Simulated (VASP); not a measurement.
# V: energy at fixed spin moment

V, P6_3/mmc (no. 194), 2 atoms in the cell. PBE, fixed spin moment; PAW potentials V_sv (PBE set).

The cell is changed on purpose: volume scaled by 1.06.

Volume against the source cell: 1.06.

## Input

INCAR.step1:
```
SYSTEM = V
PREC = Accurate
ENCUT = 450
EDIFF = 1E-7
NELM = 200
ALGO = Normal
ISMEAR = 1
SIGMA = 0.1
LREAL = .FALSE.
LASPH = .TRUE.
LMAXMIX = 4
LORBIT = 11
LWAVE = .FALSE.
LCHARG = .FALSE.
GGA = PE
ISPIN = 2
ISIF = 2
NUPDOWN = 0.0
MAGMOM = 0 0
```

INCAR.step2, as INCAR.step1 but for:
```
- NUPDOWN = 0.0
- MAGMOM = 0 0
+ NUPDOWN = 0.5
+ MAGMOM = 0.25 0.25
```

INCAR.step3 to INCAR.step9 change the same tags: MAGMOM = 0.5 0.5, 0.75 0.75, 1 1, 1.25 1.25, 1.5 1.5, 1.75 1.75, 2 2; NUPDOWN = 1.0, 1.5, 2.0, 2.5, 3.0, 3.5, 4.0.

INCAR.step10, as INCAR.step9 but for:
```
- NUPDOWN = 4.0
```

KPOINTS:
```
k-points
0
Gamma
  18 18 9
```

POSCAR:
```
V
1.0
    2.6553716605      0.0000000000      0.0000000000
   -1.3276858302      2.2996193144      0.0000000000
    0.0000000000      0.0000000000      4.8159739502
V
2
Direct
    0.3333333333      0.6666666667      0.2500000000
    0.6666666667      0.3333333333      0.7500000000
```

Commands (each step's output is kept before the next begins):
```
cat potpaw_PBE.64/V_sv/POTCAR > POTCAR
cp INCAR.step1 INCAR
mpirun -np 4 vasp_std > vasp.out
rm WAVECAR CHG
cp INCAR.step2 INCAR
mpirun -np 4 vasp_std > vasp.out
rm WAVECAR CHG
cp INCAR.step3 INCAR
mpirun -np 4 vasp_std > vasp.out
rm WAVECAR CHG
cp INCAR.step4 INCAR
mpirun -np 4 vasp_std > vasp.out
rm WAVECAR CHG
cp INCAR.step5 INCAR
mpirun -np 4 vasp_std > vasp.out
rm WAVECAR CHG
cp INCAR.step6 INCAR
mpirun -np 4 vasp_std > vasp.out
rm WAVECAR CHG
cp INCAR.step7 INCAR
mpirun -np 4 vasp_std > vasp.out
rm WAVECAR CHG
cp INCAR.step8 INCAR
mpirun -np 4 vasp_std > vasp.out
rm WAVECAR CHG
cp INCAR.step9 INCAR
mpirun -np 4 vasp_std > vasp.out
rm WAVECAR CHG
cp INCAR.step10 INCAR
mpirun -np 4 vasp_std > vasp.out
```

## Result

- Moment at the minimum, by a parabola through the lowest point and its neighbours (muB per cell): 0.00
- Energy there by the same parabola, against the smallest moment (meV/atom): 0.0
- Moment left free (muB per cell): 0.00

Energy at fixed total moment:

| Moment (muB per cell) | Energy (meV/atom) | Pressure (GPa) |
|---|---|---|
| 0.00 | 0.0 | -9.9 |
| 0.50 | 5.7 | -9.7 |
| 1.00 | 19.3 | -9.0 |
| 1.50 | 39.8 | -7.8 |
| 2.00 | 75.2 | -6.2 |
| 2.50 | 135.7 | -4.1 |
| 3.00 | 229.4 | -1.5 |
| 3.50 | 341.8 | 1.4 |
| 4.00 | 466.6 | 4.8 |

VASP 6.6.1 took 443 s on 4 cores (Intel Xeon Platinum 8375C @ 2.90GHz (Ice Lake)), a shared host.
